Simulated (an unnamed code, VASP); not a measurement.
# MoSe2 in two plane-wave programs, part 2 of 2

Aim: how closely do two programs agree when they are given the same cell, functional and k mesh? The cell is taken from a series of runs on this material, whose earlier steps may have relaxed, scaled, displaced or heated it; both programs get it as it stands.

VASP 6.6.1 and the unnamed code.

So far: Starting point; VASP: zone-centre phonons, PBE with D4.

### 3. The unnamed code: zone-centre phonons, PBE with D4

Level of this step: the unnamed code beside VASP: Kohn-Sham DFT, plane waves, PBE with D4 (unnamed code).

The unnamed code runs on its PAW soft_1 files.

The same cell, functional and mesh now go to the unnamed code, which takes its cutoff from its data sets.

File input.yaml:

```yaml
crystal:
  lattice:
    - [3.2808495562, 0.0, 0.0]
    - [-1.6404247781, 2.8412990616, 0.0]
    - [0.0, 0.0, 12.8012893617]
  atoms:
    - { symbol: Mo, position: [0.3333333333, 0.6666666667, 0.25] }
    - { symbol: Mo, position: [0.6666666667, 0.3333333333, 0.75] }
    - { symbol: Se, position: [0.3333333333, 0.6666666667, 0.6192746593] }
    - { symbol: Se, position: [0.6666666667, 0.3333333333, 0.1192746593] }
    - { symbol: Se, position: [0.3333333333, 0.6666666667, 0.8807253407] }
    - { symbol: Se, position: [0.6666666667, 0.3333333333, 0.3807253407] }
kpoints:
  mp_grid: { grid: [12, 12, 3] }
hamiltonian:
  xc: pbe
  dispersion: d4
  pseudopotentials: { kind: paw, paw: { folder: soft_1 } }
scf:
  occupations: { method: fixed }
output:
  eigenvalues: true
phonons:
  method: dfpt
  dielectric: true
  rigid_motions: translations
```

The run is started by

```bash
dft run input.yaml --threads 4 --pin off --max-ram 16384MiB --backend cpu --events-out ev --progress --plain --runs-dir out
```

Numbers of over 12 decimals in the logs are rounded to 6 here.

Log:

```text
Engine: dft, aarch64-unknown-linux-gnu
Pseudopotentials: kind: paw
Pseudopotential: Mo, paw, valence charge 14, recommended cutoff 420 eV (normal), soft_1/Mo.paw
Pseudopotential: Se, paw, valence charge 16, recommended cutoff 420 eV (normal), soft_1/Se.paw
Functional definition: PBE
  parameter kappa = 0.804
  parameter beta = 0.066725
  exchange = pbe_x(kappa = kappa, mu = beta*pi^2/3)
  correlation = pbe_c(beta = beta)
Crystal: 6 atoms, lattice volume = 119.332 Å³
Basis set: ecut = 420 eV, 2347 PW (Γ), exchange–correlation on 48×48×180 points (8 copies of the dense FFT grid, shifted against one another)
Bands: 56, of which v1, the nominal top of the filled ones, is band 46 counted from 1 (45 counted from 0)
Symmetry: 24 space group operations
k-points: 121 of 432 (irreducible under 2 space group operations, time reversal used)
Non-local potential: Mo, projectors of the file, l = 0: 3, l = 1: 2, l = 2: 2, l = 3: 1
Non-local potential: Se, projectors of the file, l = 0: 2, l = 1: 2, l = 2: 3, l = 3: 1
PAW form: soft (Blöchl's): semilocal exchange-correlation on the pseudo side does not see the compensation charge
PAW one-centre angular grid: Mo, 590 points (default); XC on 64 Gauss nodes
PAW one-centre angular grid: Se, 590 points (default); XC on 64 Gauss nodes
Initial density: superposition of atomic densities (chi_scale 0.1, normalization cell, long waves kept (reshape's long-wave potential 0.08 eV rms))
Initial wavefunctions: pseudopotential atomic-orbital guess
Functional: x = pbe(κ = 0.804, μ = 0.219515), c = pbe(β = 0.066725)
SCF iter   1: F=—  HF=-31796.682674 eV  |F-HF|=—  |Δ(HF+E_count)|=         —  Δρ=4.22e-2  dr2=5.65e0  ethr=3.10e-3  ⟨swp⟩=4.8  Hψ=20740  notcnv=0  defer=730
preconditioner: auto → Resta (q_TF=auto, 2.613 Å⁻¹)  ε∞=6.5  [insulator: Δε(μ)=0.729 eV  Ē_g=8.720 eV  n_scr=40 (ndim 8)  ℏωp=20.4 eV  f_vac=0.014  ε∞_Penn≈6.5]
SCF iter   2: F=—  HF=-31795.698397 eV  |F-HF|=—  |Δ(HF+E_count)|=   9.84e-1  Δρ=2.67e-2  dr2=1.47e0  ethr=3.10e-3  ⟨swp⟩=2.0  Hψ=9012  notcnv=0  defer=585
SCF iter   3: F=—  HF=-31795.373667 eV  |F-HF|=—  |Δ(HF+E_count)|=   3.25e-1  Δρ=1.42e-2  dr2=7.29e-1  ethr=1.59e-3  ⟨swp⟩=2.6  Hψ=10386  notcnv=0  defer=475
SCF iter   4: F=—  HF=-31795.283703 eV  |F-HF|=—  |Δ(HF+E_count)|=   9.00e-2  Δρ=3.68e-3  dr2=1.93e-2  ethr=7.93e-4  ⟨swp⟩=2.0  Hψ=7942  notcnv=0  defer=898
SCF iter   5: F=—  HF=-31795.285255 eV  |F-HF|=—  |Δ(HF+E_count)|=   1.55e-3  Δρ=8.72e-4  dr2=2.66e-3  ethr=2.10e-5  ⟨swp⟩=2.1  Hψ=11728  notcnv=0  defer=968
SCF iter   6: F=—  HF=-31795.285880 eV  |F-HF|=—  |Δ(HF+E_count)|=   6.25e-4  Δρ=3.72e-4  dr2=1.98e-4  ethr=2.89e-6  ⟨swp⟩=2.0  Hψ=12092  notcnv=0  defer=968
SCF iter   7: F=—  HF=-31795.285858 eV  |F-HF|=—  |Δ(HF+E_count)|=   2.26e-5  Δρ=1.52e-4  dr2=5.79e-5  ethr=2.16e-7  ⟨swp⟩=2.0  Hψ=11934  notcnv=0  defer=790
SCF iter   8: F=—  HF=-31795.285892 eV  |F-HF|=—  |Δ(HF+E_count)|=   3.40e-5  Δρ=5.52e-5  dr2=2.65e-6  ethr=6.29e-8  ⟨swp⟩=2.0  Hψ=8478  notcnv=0  defer=242
SCF iter   9: F=—  HF=-31795.285898 eV  |F-HF|=—  |Δ(HF+E_count)|=   6.79e-6  Δρ=1.25e-5  dr2=1.40e-7  ethr=2.88e-9  ⟨swp⟩=2.1  Hψ=8713  notcnv=0  defer=242
SCF iter  10: F=—  HF=-31795.285899 eV  |F-HF|=—  |Δ(HF+E_count)|=   2.06e-7  Δρ=4.10e-6  dr2=1.33e-8  ethr=1.52e-10  ⟨swp⟩=2.0  Hψ=11833  notcnv=0  defer=242
SCF iter  11: F=—  HF=-31795.285899 eV  |F-HF|=—  |Δ(HF+E_count)|=   1.58e-8  Δρ=1.06e-6  dr2=8.18e-10  ethr=1.44e-11  ⟨swp⟩=2.0  Hψ=11859  notcnv=0  defer=242
SCF iter  12: F=—  HF=-31795.285899 eV  |F-HF|=—  |Δ(HF+E_count)|=  3.71e-10  Δρ=2.84e-7  dr2=2.04e-10  ethr=1.00e-12  ⟨swp⟩=13.3  Hψ=39895  notcnv=0
SCF iter  13: F=—  HF=-31795.285899 eV  |F-HF|=—  |Δ(HF+E_count)|=  2.55e-11  Δρ=1.93e-7  dr2=1.15e-10  ethr=1.00e-12  ⟨swp⟩=6.0  Hψ=30962  notcnv=0
SCF iter  14: F=-31795.285899 eV  HF=-31795.285899 eV  |F-HF|=3.64e-12  |Δ(HF+E_count)|=  1.82e-11  Δρ=8.48e-8  dr2=1.94e-11  ethr=1.00e-12  ⟨swp⟩=5.0  Hψ=26012  notcnv=0
SCF 1 converged in 14 iterations: F = -31795.285899 eV  dr2 = 1.94e-11
  greatest PAW one-centre occupation: 1.000 electrons in one spin orbital (limit 2), on the Se atom at site 4 (counted from 0), in its partial waves of l = 2
NSCF: frozen V_eff on 4 k-points
DFPT response loops at Γ: preconditioner auto → Resta (q_TF=auto, 2.613 Å⁻¹)  ε∞=8.7 (no band partly filled); β = 1.00, the filter's whole step (`scf.mixing.beta` (0.50) is not read by the response loops at its default; to damp them type it under 1.00, their step now; it binds the ground state too); Broyden in place of MSR1
── the response to a field inside a basis, on 12×12×4 k-points: an SCF that follows is theirs, and a resumed run solves both again ──
Bands: 47, of which v1, the nominal top of the filled ones, is band 46 counted from 1 (45 counted from 0)
k-points: 84 of 576 (irreducible under 8 space group operations)
Initial density: handed on by an earlier stage of this run
Initial wavefunctions: pseudopotential atomic-orbital guess (no wavefunctions were taken with the density)
Eigensolver: Dense (84 Hₖ)
SCF iter   1: F=—  HF=-31795.062335 eV  |F-HF|=—  |Δ(HF+E_count)|=         —  Δρ=5.09e-4  dr2=1.05e-4  ethr=1.00e-1
preconditioner: auto → Resta (q_TF=auto, 2.613 Å⁻¹)  ε∞=10.1  [insulator: Δε(μ)=0.858 eV  Ē_g=6.750 eV  n_scr=40 (ndim 8)  ℏωp=20.4 eV  f_vac=0.034  ε∞_Penn≈10.1]
SCF iter   2: F=—  HF=-31795.062418 eV  |F-HF|=—  |Δ(HF+E_count)|=   8.31e-5  Δρ=2.97e-4  dr2=4.12e-5  ethr=1.14e-7
SCF iter   3: F=—  HF=-31795.062460 eV  |F-HF|=—  |Δ(HF+E_count)|=   4.27e-5  Δρ=5.20e-5  dr2=5.16e-6  ethr=4.48e-8
SCF iter   4: F=—  HF=-31795.062460 eV  |F-HF|=—  |Δ(HF+E_count)|=   3.62e-7  Δρ=2.37e-5  dr2=1.01e-6  ethr=5.60e-9
SCF iter   5: F=-31795.062460 eV  HF=-31795.062460 eV  |F-HF|=1.27e-8  |Δ(HF+E_count)|=   4.25e-7  Δρ=7.21e-6  dr2=7.39e-8  ethr=1.10e-9
SCF 1 converged in 5 iterations: F = -31795.062460 eV  dr2 = 7.39e-8
DFPT response loops at Γ: preconditioner auto → Resta (q_TF=auto, 2.613 Å⁻¹)  ε∞=8.4 (no band partly filled); β = 1.00, the filter's whole step (`scf.mixing.beta` (0.50) is not read by the response loops at its default; to damp them type it under 1.00, their step now; it binds the ground state too); Broyden in place of MSR1
SCF converged after 14 iterations
Free energy (F): -31795.285899 eV
Harris-Foulkes:  -31795.285899 eV  (|F-HF|=3.64e-12)
Internal energy: -31795.285899 eV  (E = F + TS)
E sigma→0 (E₀):  -31795.285899 eV
Fermi energy:    12.348677 eV
--- Per-component energies (eV) ---
  E_band       = -1637.017032
  E_kinetic    = 1290.244314
  E_local      = -12437.633242  (includes V_loc(G=0)·N_el)
  E_nonlocal   = -1119.735168
  E_hartree    = 6252.734483
  E_xc         = -695.113352
  E_vxc        = -804.097077  (∫ρ·V_xc dr)
  E_paw        = -14943.746436  (= ΣΔE_a)
  E_vpaw       = -1071.263214  (= ΣTr[D̂ρ^β])
  E_aug_tail   = -0.001439  (compensation charges beyond the density's cutoff)
  E_ewald      = -10139.179784
  E_disp       = -2.855275  (pairwise vdW)
  E_smearing   = -0.000000  (= −TS)
  E_closure    = -0.000000  (closes the sum)
  Σ components = -31795.285899   (vs F -31795.285899, Δ=0.00e0)
--- Band table (eV; the first three rows and the last of 121) ---
  k-point 0: bands = [... 42 lower, 10.8807, 11.1923, 11.6305, 12.3487, 14.8269, 14.8269, 14.9093, 14.9093, ... 6 higher]
  k-point 1: bands = [... 42 lower, 10.8665, 10.8665, 12.0234, 12.2787, 14.8336, 14.8336, 14.8630, 14.8630, ... 6 higher]
  k-point 2: bands = [... 42 lower, 10.8701, 11.2182, 11.7735, 12.1786, 14.6219, 14.6422, 14.6926, 14.7959, ... 6 higher]
  k-point 120: bands = [... 42 lower, 10.1179, 10.3532, 11.4969, 11.5788, 13.6208, 13.9311, 14.2821, 14.3709, ... 6 higher]
--- Phonons (Γ-DFPT): 4 representative perturbations + reference, on 121 of 432 k-points (Σ response iterations 14) ---
  k mesh reduced under 2 symmetry operations, with k and −k counted as one. Each operation leaves every solved perturbation unchanged. A smaller set is not considered because the run solves the response to a homogeneous field
  ASR residual: 5.965e-5 → 0.000e0 eV/Å²; symmetrization residual: 6.179e-5 eV/Å²
  pairwise dispersion correction: d4 (s6 = 1.0, s8 = 0.95948085, s9 = 1.0, a1 = 0.38574991, a2_bohr = 4.80688534), with the weights of each atom's references fixed at the reference crystal's, and the forces and stress that the weights' published response gives there kept as a pressure on the atom's counted neighbours (hamiltonian.dispersion)
  ASR residual per site (eV/Å²): 4.96e-5 4.96e-5 5.96e-5 5.96e-5 5.96e-5 5.96e-5
  Γ frequencies (cm⁻¹): 0.00 0.00 0.00 28.73 28.73 48.77 164.97 164.97 167.00 167.00 237.45 243.16 281.79 281.79 282.00 282.00 345.76 349.45
  ε∞ (high-frequency dielectric tensor):
       16.958402     0.000000     0.000000
        0.000000    16.958402     0.000000
        0.000000     0.000000     8.602507
  ε⁰ (static dielectric tensor: ions relaxed, cell fixed):
       17.515810    -0.000000    -0.000000
       -0.000000    17.515810     0.000000
       -0.000000     0.000000     8.731587
  ε⁰ − ε∞ (ionic part):
        0.557409    -0.000000    -0.000000
       -0.000000     0.557409     0.000000
       -0.000000     0.000000     0.129081
  softest optical mode at Γ: 28.73 cm⁻¹; the repairs (sum rule, projections) moved no ω² at Γ by more than (2.01 cm⁻¹)²
  Born effective charges Z* (e; rows j = field, columns β = displacement):
    site 0:
        -1.79118    0.00000   -0.00000
        -0.00000   -1.79118    0.00000
         0.00000   -0.00000   -1.05684
    site 1:
        -1.79118   -0.00000   -0.00000
         0.00000   -1.79118    0.00000
         0.00000   -0.00000   -1.05684
    site 2:
         0.89559    0.00000    0.00000
         0.00000    0.89559   -0.00000
        -0.00000   -0.00000    0.52842
    site 3:
         0.89559   -0.00000    0.00000
         0.00000    0.89559    0.00000
        -0.00000    0.00000    0.52842
    site 4:
         0.89559    0.00000    0.00000
         0.00000    0.89559    0.00000
         0.00000    0.00000    0.52842
    site 5:
[...]
Z* charge neutrality: 3.254e-2 e pre-enforcement
  solved inside a basis spanned on kpoints, on 12×12×4 k-points, its susceptibility summed on 16×16×4: ε∞ is read to err by 9.9e-2, Z* by 2.6e-2 e (field_mesh: kpoints solves on kpoints); Z* is corrected for what the basis lacks
  optical modes at Γ without the LO–TO term, one row a degenerate level:
      ω (cm⁻¹)  modes    IR ((D/Å)²/amu)
[...]
optical modes at Γ + LO–TO along q̂ = [1.0000, 0.0000, 0.0000]:
      ω (cm⁻¹)  modes    IR ((D/Å)²/amu)
[...]
optical modes at Γ + LO–TO along q̂ = [0.0000, 1.0000, 0.0000]:
      ω (cm⁻¹)  modes    IR ((D/Å)²/amu)
[...]
optical modes at Γ + LO–TO along q̂ = [0.0000, 0.0000, 1.0000]:
      ω (cm⁻¹)  modes    IR ((D/Å)²/amu)
[...]
164.97      2             0.0000
        167.00      2             0.0000
        237.45      1             0.0000
        243.16      1             0.0000
        281.79      2             0.0000
        282.00      2             4.9603
        348.35      1             0.8634
        349.45      1             0.0000
```

Wall time 4.4 min (4 threads of Arm Neoverse V1, shared host); peak memory 3.1 GiB.

The column dr2 measures how far the density is from self-consistency, as an energy; F and HF (Harris–Foulkes) agree once it is small.

### 4. Side by side

Known differences besides the potentials themselves: fixed occupations in the unnamed code, narrow Gaussian smearing in VASP; the data sets hold 92 valence electrons in the unnamed code (on its PAW soft_1 files) and 52 in VASP; the cutoff is 420 eV in the unnamed code and 500 eV in VASP; the unnamed code takes the dispersion share of the force constants at frozen C6 weights, VASP differentiates the full forces; VASP uses finite displacements, the unnamed code perturbation theory. Total energies have different zeros and are not compared.

Both answers:

| quantity | unnamed code | VASP | difference |
| --- | --- | --- | --- |
| optical mode 1 to 2 (cm⁻¹) | 28.7 | 29.1 | -0.4 |
| optical mode 3 (cm⁻¹) | 48.8 | 49.0 | -0.2 |
| optical mode 4 to 5 (cm⁻¹) | 165.0 | 165.2 | -0.16 % |
| optical mode 6 to 7 (cm⁻¹) | 167.0 | 167.3 | -0.17 % |
| optical mode 8 (cm⁻¹) | 237.4 | 238.2 | -0.31 % |
| optical mode 9 (cm⁻¹) | 243.2 | 243.8 | -0.27 % |
| optical mode 10 to 11 (cm⁻¹) | 281.8 | 282.2 | -0.16 % |
| optical mode 12 to 13 (cm⁻¹) | 282.0 | 282.5 | -0.16 % |
| optical mode 14 (cm⁻¹) | 345.8 | 346.8 | -0.31 % |
| optical mode 15 (cm⁻¹) | 349.4 | 350.6 | -0.31 % |

Modes are paired by rising frequency, not by their patterns, so a pair may set unlike modes beside each other; they are those without the splitting of longitudinal modes.

### 5. Summary of results

```
r.m.s. difference of the optical zone-centre modes, each program's sorted by frequency (zone-centre phonons, PBE with D4) : 0.57 cm⁻¹
```

The r.m.s. difference of the optical zone-centre modes, each program's sorted by frequency is 0.57 cm⁻¹ (zone-centre phonons, PBE with D4). The data sets hold unlike numbers of valence electrons (92 in the unnamed code and 52 in VASP), so part of the differences may come from the potentials. Such differences can come from data sets, numerical settings and the points named under the comparisons, not from the functional's error against experiment.

[Lines on the potential files, build, host, timing and source positions are cut from VASP's logs without a mark.]

[Logs are printed without paths, hosts, clocks, repeated set-up lines and the standing remarks that a program may print on its own settings, such as how far it seeks lower states.]

[Hosts, paths, dates, database ids (printed as entryN), source tags and the programs' standing remarks are cut or masked in the printed files.]

[VASP runs that did not converge can be left out without a line of their own.]
